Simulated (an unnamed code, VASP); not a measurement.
# Cross-check of SnS2 between VASP and the unnamed code

Wanted: the spread between two codes on one cell, functional and k mesh. The cell is taken from a series of runs on this material, whose earlier steps may have relaxed, scaled, displaced or heated it; both programs get it as it stands.

Main program and level: unnamed code; plane waves, with VASP 6.6.1 beside it; PBEsol.

### Step 1. The starting structure

It takes space group P6_3mc (No. 186, hexagonal). The conventional cell has a = 3.651 Å, b = 3.651 Å, c = 12.166 Å, α = 90.00°, β = 90.00°, γ = 120.00°. Nearest to Sn lie 6 S at 2.57 Å. Nearest to S lie 3 Sn at 2.57 Å. Nearest to S lie 3 Sn at 2.57 Å. Farther neighbours and most contacts between anions are not listed.

As a file:

```cif
data_structure
_symmetry_space_group_name_H-M 'P6_3mc'
_symmetry_Int_Tables_number 186
_cell_length_a 3.6511
_cell_length_b 3.6511
_cell_length_c 12.1658
_cell_angle_alpha 90.000
_cell_angle_beta 90.000
_cell_angle_gamma 120.000
_cell_volume 140.45
loop_
_atom_site_label
_atom_site_type_symbol
_atom_site_symmetry_multiplicity
_atom_site_Wyckoff_symbol
_atom_site_fract_x
_atom_site_fract_y
_atom_site_fract_z
_atom_site_occupancy
Sn1 Sn 2 b 0.33333 0.66667 0.62502 1
S1 S 2 b 0.66667 0.33333 0.74613 1
S2 S 2 a 0.00000 0.00000 0.00386 1
```

### Step 2. The unnamed code: relaxation of cell and atoms, PBEsol

The unnamed code runs on its PAW soft_1 files.

The relaxed volume is the usual yardstick between codes: in a stiff, nearly cubic crystal its relative difference is about their pressure difference at one cell divided by the bulk modulus.

Input file input.yaml:

```yaml
crystal:
  lattice:
    - [3.6511134247, 0.0, 0.0]
    - [-1.8255567123, 3.1619569779, 0.0]
    - [0.0, 0.0, 12.1658265279]
  atoms:
    - { symbol: Sn, position: [0.3333333333, 0.6666666667, 0.6250193575] }
    - { symbol: Sn, position: [0.6666666667, 0.3333333333, 0.1250193575] }
    - { symbol: S, position: [0.6666666667, 0.3333333333, 0.7461263578] }
    - { symbol: S, position: [0.3333333333, 0.6666666667, 0.2461263578] }
    - { symbol: S, position: [0.0, 0.0, 0.0038562848] }
    - { symbol: S, position: [0.0, 0.0, 0.5038562848] }
kpoints:
  mp_grid: { grid: [9, 9, 2] }
hamiltonian:
  xc: pbesol
  pseudopotentials: { kind: paw, paw: { folder: soft_1 }, xc_functional: pbe }
scf:
  occupations: { method: fixed }
output:
  forces: true
  stress: true
  eigenvalues: true
relax:
  adjacent_minimum: "off"
  f_tol: 0.001
  max_steps: 60
  cell: { stress_tol: 0.01 }
```

On the command line:

```bash
$ dft run input.yaml --threads 8 --pin off --max-ram 15360MiB --backend cpu --events-out ev --progress --plain --runs-dir out
```

Numbers of over 12 decimals in the logs are rounded to 6 here.

The log of the run:

```text
Engine: dft, x86_64-unknown-linux-gnu
Pseudopotentials: kind: paw
Pseudopotential: Sn, paw, valence charge 14, recommended cutoff 420 eV (normal), soft_1/Sn.paw
Pseudopotential: S, paw, valence charge 6, recommended cutoff 420 eV (normal), soft_1/S.paw
Functional definition: PBEsol
  exchange = pbesol_x
  correlation = pbesol_c
Crystal: 6 atoms, lattice volume = 140.450 Å³
Basis set: ecut = 420 eV, 2693 PW (Γ), exchange–correlation on 50×50×180 points (8 copies of the dense FFT grid, shifted against one another)
Bands: 32, of which v1, the nominal top of the filled ones, is band 26 counted from 1 (25 counted from 0)
Symmetry: 12 space group operations
Space group: P63mc (ITA 186), of the structure as read, at distance tolerance 5.2e-5 Å
k-points: 24 of 162
Non-local potential: Sn, projectors of the file, l = 0: 2, l = 1: 2, l = 2: 2, l = 3: 1
Non-local potential: S, projectors of the file, l = 0: 2, l = 1: 2, l = 2: 1
PAW form: soft (Blöchl's): semilocal exchange-correlation on the pseudo side does not see the compensation charge
PAW frozen core: Sn, regenerated for the run's functional, and the local potential with it (the file was generated under x = pbe(κ = 0.804, μ = 0.219515), c = pbe(β = 0.066725))
PAW frozen core: S, regenerated for the run's functional, and the local potential with it (the file was generated under x = pbe(κ = 0.804, μ = 0.219515), c = pbe(β = 0.066725))
PAW one-centre angular grid: Sn, 590 points (default); XC on 64 Gauss nodes
PAW one-centre angular grid: S, 110 points (default); XC on 64 Gauss nodes
Initial density: superposition of atomic densities (chi_scale 0.1, normalization cell, long waves kept (reshape's long-wave potential 0.10 eV rms))
Initial wavefunctions: pseudopotential atomic-orbital guess
Functional: x = pbesol(κ = 0.804, μ = 0.123457), c = pbesol(β = 0.046)
SCF iter   1: F=—  HF=-15442.259730 eV  |F-HF|=—  |Δ(HF+E_count)|=         —  Δρ=3.05e-2  dr2=1.64e0  ethr=3.10e-3  ⟨swp⟩=5.0  Hψ=3144  notcnv=0  defer=96
preconditioner: auto → Resta (q_TF=auto, 2.312 Å⁻¹)  ε∞=3.1  [insulator: Δε(μ)=1.489 eV  Ē_g=15.614 eV  n_scr=38 (ndim 8)  ℏωp=22.6 eV  f_vac=0.017  ε∞_Penn≈3.1]
SCF iter   2: F=—  HF=-15441.860857 eV  |F-HF|=—  |Δ(HF+E_count)|=   3.99e-1  Δρ=1.58e-2  dr2=3.48e-1  ethr=3.10e-3  ⟨swp⟩=2.1  Hψ=1027  notcnv=0  defer=96
SCF iter   3: F=—  HF=-15441.803900 eV  |F-HF|=—  |Δ(HF+E_count)|=   5.70e-2  Δρ=3.33e-3  dr2=1.45e-2  ethr=6.70e-4  ⟨swp⟩=2.7  Hψ=1088  notcnv=0  defer=96
SCF iter   4: F=—  HF=-15441.805257 eV  |F-HF|=—  |Δ(HF+E_count)|=   1.36e-3  Δρ=1.27e-3  dr2=4.54e-3  ethr=2.79e-5  ⟨swp⟩=3.4  Hψ=1755  notcnv=0  defer=96
SCF iter   5: F=—  HF=-15441.803808 eV  |F-HF|=—  |Δ(HF+E_count)|=   1.45e-3  Δρ=4.00e-4  dr2=5.76e-4  ethr=8.73e-6  ⟨swp⟩=3.1  Hψ=1379  notcnv=0  defer=96
SCF iter   6: F=—  HF=-15441.803841 eV  |F-HF|=—  |Δ(HF+E_count)|=   3.28e-5  Δρ=2.56e-4  dr2=2.11e-4  ethr=1.11e-6  ⟨swp⟩=3.2  Hψ=1419  notcnv=0  defer=96
SCF iter   7: F=—  HF=-15441.803798 eV  |F-HF|=—  |Δ(HF+E_count)|=   4.31e-5  Δρ=8.92e-5  dr2=1.85e-5  ethr=4.06e-7  ⟨swp⟩=2.0  Hψ=966  notcnv=0  defer=87
SCF iter   8: F=—  HF=-15441.803796 eV  |F-HF|=—  |Δ(HF+E_count)|=   1.85e-6  Δρ=1.50e-5  dr2=5.41e-7  ethr=3.56e-8  ⟨swp⟩=2.0  Hψ=1056  notcnv=0  defer=61
SCF iter   9: F=—  HF=-15441.803797 eV  |F-HF|=—  |Δ(HF+E_count)|=   3.14e-7  Δρ=6.14e-6  dr2=1.22e-7  ethr=1.92e-10  ⟨swp⟩=14.8  Hψ=4670  notcnv=0
SCF iter  10: F=-15441.803797 eV  HF=-15441.803797 eV  |F-HF|=2.56e-9  |Δ(HF+E_count)|=   8.39e-9  Δρ=1.17e-6  dr2=2.61e-9  ethr=1.92e-10  ⟨swp⟩=5.0  Hψ=2581  notcnv=0
SCF 1 converged in 10 iterations: F = -15441.803797 eV  dr2 = 2.61e-9
  greatest PAW one-centre occupation: 0.994 electrons in one spin orbital (limit 2), on the Sn atom at site 0 (counted from 0), in its partial waves of l = 2
relax step   1: F+E_penalty+E_count = -15441.80379657 eV  Δ(F+E_penalty+E_count) = +0.000e0 eV  max|allowed force component| = 1.537e-4 eV/Å  Δτ_max = 0.0000 Å  P = -0.002 GPa  Ω = 140.450 Å³  (10 SCF iters, dr2 threshold 1.00e-7 eV, accepted)
Initial density: handed on by an earlier stage of this run
Initial wavefunctions: pseudopotential atomic-orbital guess (no wavefunctions were taken with the density)
[...]
SCF iter   1: F=—  HF=-15441.803798 eV  |F-HF|=—  |Δ(HF+E_count)|=         —  Δρ=3.26e-6  dr2=2.21e-8  ethr=1.70e-6  ⟨swp⟩=4.1  Hψ=5094  notcnv=0  defer=96
eigensolver tolerance schedule: the retry pair's looser diagonalisation over-reported the residual by 39955.64 of it (diagonalisation noise at an unbounded share of the residual, at the tolerance the schedule requests for it); recorded, not acted on — ethr = c·dr2/N_el stays at c = 1.0e-1
preconditioner: auto → Resta (q_TF=auto, 2.312 Å⁻¹)  ε∞=3.1  [insulator: Δε(μ)=1.348 eV  Ē_g=15.477 eV  n_scr=38 (ndim 8)  ℏωp=22.6 eV  f_vac=0.034  ε∞_Penn≈3.1]
SCF iter   2: F=—  HF=-15441.803797 eV  |F-HF|=—  |Δ(HF+E_count)|=   1.17e-6  Δρ=2.75e-6  dr2=1.92e-8  ethr=4.25e-11  ⟨swp⟩=4.5  Hψ=2352  notcnv=0  defer=96
SCF iter   3: F=—  HF=-15441.803797 eV  |F-HF|=—  |Δ(HF+E_count)|=   4.09e-9  Δρ=1.74e-6  dr2=6.67e-9  ethr=3.69e-11  ⟨swp⟩=1.7  Hψ=906  notcnv=0  defer=96
SCF iter   4: F=—  HF=-15441.803797 eV  |F-HF|=—  |Δ(HF+E_count)|=  7.66e-10  Δρ=3.63e-7  dr2=3.50e-10  ethr=1.28e-11  ⟨swp⟩=3.0  Hψ=1595  notcnv=0  defer=96
SCF iter   5: F=—  HF=-15441.803797 eV  |F-HF|=—  |Δ(HF+E_count)|=  5.33e-10  Δρ=5.95e-7  dr2=6.73e-10  ethr=1.00e-12  ⟨swp⟩=3.0  Hψ=1352  notcnv=0  defer=96
SCF iter   6: F=—  HF=-15441.803797 eV  |F-HF|=—  |Δ(HF+E_count)|=  1.20e-10  Δρ=4.29e-7  dr2=3.81e-10  ethr=1.00e-12  ⟨swp⟩=1.0  Hψ=722  notcnv=0  defer=96
SCF iter   7: F=—  HF=-15441.803797 eV  |F-HF|=—  |Δ(HF+E_count)|=  9.64e-11  Δρ=1.99e-7  dr2=7.88e-11  ethr=1.00e-12  ⟨swp⟩=1.9  Hψ=959  notcnv=0  defer=96
SCF iter   8: F=—  HF=-15441.803797 eV  |F-HF|=—  |Δ(HF+E_count)|=  1.27e-11  Δρ=1.19e-7  dr2=3.14e-11  ethr=1.00e-12  ⟨swp⟩=1.0  Hψ=722  notcnv=0  defer=96
SCF iter   9: F=—  HF=-15441.803797 eV  |F-HF|=—  |Δ(HF+E_count)|=  1.09e-11  Δρ=5.18e-8  dr2=6.29e-12  ethr=1.00e-12  ⟨swp⟩=1.0  Hψ=722  notcnv=0  defer=96
SCF iter  10: F=-15441.803797 eV  HF=-15441.803797 eV  |F-HF|=5.46e-12  |Δ(HF+E_count)|=  5.46e-12  Δρ=1.15e-8  dr2=5.00e-13  ethr=1.00e-12  ⟨swp⟩=15.7  Hψ=5088  notcnv=0
SCF 2 converged in 10 iterations: F = -15441.803797 eV  dr2 = 5.00e-13
relax step   2: F+E_penalty+E_count = -15441.80379657 eV  Δ(F+E_penalty+E_count) = -1.011e-9 eV  max|allowed force component| = 1.499e-4 eV/Å  Δτ_max = 0.0000 Å  P = -0.002 GPa  Ω = 140.450 Å³  stress off target by 6.47e-3 GPa  SCF on the basis re-selected at this cell (its energy is not comparable with the rows above)  (10 SCF iters)
basis re-selected at this cell: Δ(F+E_penalty+E_count) = -1.011e-9 eV, ΔP = +0.000 GPa vs the last step (what re-selecting the basis moved, of the pressure what is left beyond the Pulay correction that the steps carried, after the strain that the cell walked since its last selection, with what the two solves' SCF thresholds leave and, on support functions, any second-order correction that the steps lacked; it is no m [...]
SCF converged after 10 iterations
Free energy (F): -15441.803797 eV
Harris-Foulkes:  -15441.803797 eV  (|F-HF|=5.46e-12)
Internal energy: -15441.803797 eV  (E = F + TS)
E sigma→0 (E₀):  -15441.803797 eV
Fermi energy:    5.920556 eV
--- Per-component energies (eV) ---
  E_band       = -261.569141
  E_kinetic    = 758.281512
  E_local      = -3717.836764  (includes V_loc(G=0)·N_el)
  E_nonlocal   = 433.572934
  E_hartree    = 1722.933479
  E_xc         = -599.259436
  E_vxc        = -488.650752  (∫ρ·V_xc dr)
  E_paw        = -10965.902435  (= ΣΔE_a)
  E_vpaw       = -692.803584  (= ΣTr[D̂ρ^β])
  E_aug_tail   = 0.000582  (compensation charges beyond the density's cutoff)
  E_ewald      = -3074.411144
  E_core_change = 0.817477  (= ΣΔE_core)
  E_smearing   = -0.000000  (= −TS)
  E_closure    = -0.000000  (closes the sum)
  Σ components = -15441.803797   (vs F -15441.803797, Δ=0.00e0)
--- Forces (eV/Å), atoms counted from 1 ---
  atom   1  Sn     0.00000000    -0.00000000    -0.00014921
  atom   2  Sn     0.00000000     0.00000000    -0.00014921
  atom   3  S      0.00000000    -0.00000000     0.00014985
  atom   4  S     -0.00000000     0.00000000     0.00014985
  atom   5  S     -0.00000000    -0.00000000    -0.00000065
  atom   6  S      0.00000000     0.00000000    -0.00000065
  max |Σ_I F_I| component: 1.13e-8 eV/Å
--- Stress (GPa, compression-positive) ---
       -0.000293      -0.000000       0.000000
       -0.000000      -0.000293      -0.000000
        0.000000       0.000000      -0.006470
  P = ⅓ Tr σ = -0.0024 GPa (-0.024 kbar)
--- Band table (eV; the first three rows and the last of 24) ---
  k-point 0: bands = [... 22 lower, 5.7145, 5.8080, 5.8080, 5.8613, 7.8768, 8.9538, 9.5479, 9.6475, ... 2 higher]
  k-point 1: bands = [... 22 lower, 5.7657, 5.7657, 5.7657, 5.7657, 8.5159, 8.5159, 9.5962, 9.5962, ... 2 higher]
  k-point 2: bands = [... 22 lower, 5.2703, 5.7884, 5.8730, 5.9126, 8.5492, 9.0306, 10.2143, 10.2431, ... 2 higher]
  k-point 23: bands = [... 22 lower, 5.1712, 5.1712, 5.1736, 5.1736, 8.4884, 8.4884, 11.9349, 11.9349, ... 2 higher]
--- Relaxed structure (1 steps of the walk, 1 accepted, 1 SCFs on fresh bases) ---
  F+E_penalty+E_count = -15441.80379657 eV   max|allowed force component| = 1.499e-4 eV/Å   (the final SCF, on the basis selected at the relaxed cell)
  cell:  # Å, volume = 140.4504 Å³
    - [3.651113, -2.886759586891434e-11, 0.0]
    - [-1.825557, 3.161957, 0.0]
    - [0.0, 0.0, 12.1658265279]
  atoms:
    - { symbol: Sn, position: [0.333333, 0.666667, 0.625019] }
    - { symbol: Sn, position: [0.666667, 0.333333, 0.1250193575] }
    - { symbol: S, position: [0.666667, 0.333333, 0.746126] }
    - { symbol: S, position: [0.333333, 0.666667, 0.246126] }
    - { symbol: S, position: [0.0, 0.0, 0.00385628] }
    - { symbol: S, position: [0.0, 0.0, 0.503856] }
```

Wall time 5.9 s (8 threads of Intel Xeon at 2.70GHz, shared host); peak memory 0.59 GiB.

In the SCF lines HF is the Harris–Foulkes energy and dr2 the Hartree energy of the density residual, in eV; the loop may stop once dr2 is under the threshold and the program's other checks hold. Hψ counts applications of the Hamiltonian.

(Continued in part 2 of 2.)

[Lines on the potential files, build, host, timing and source positions are cut from VASP's logs without a mark.]

[Logs are printed without paths, hosts, clocks, repeated set-up lines and the standing remarks that a program may print on its own settings, such as how far it seeks lower states.]

[Hosts, paths, dates, database ids (printed as entryN), source tags and the programs' standing remarks are cut or masked in the printed files.]

[VASP runs that did not converge can be left out without a line of their own.]
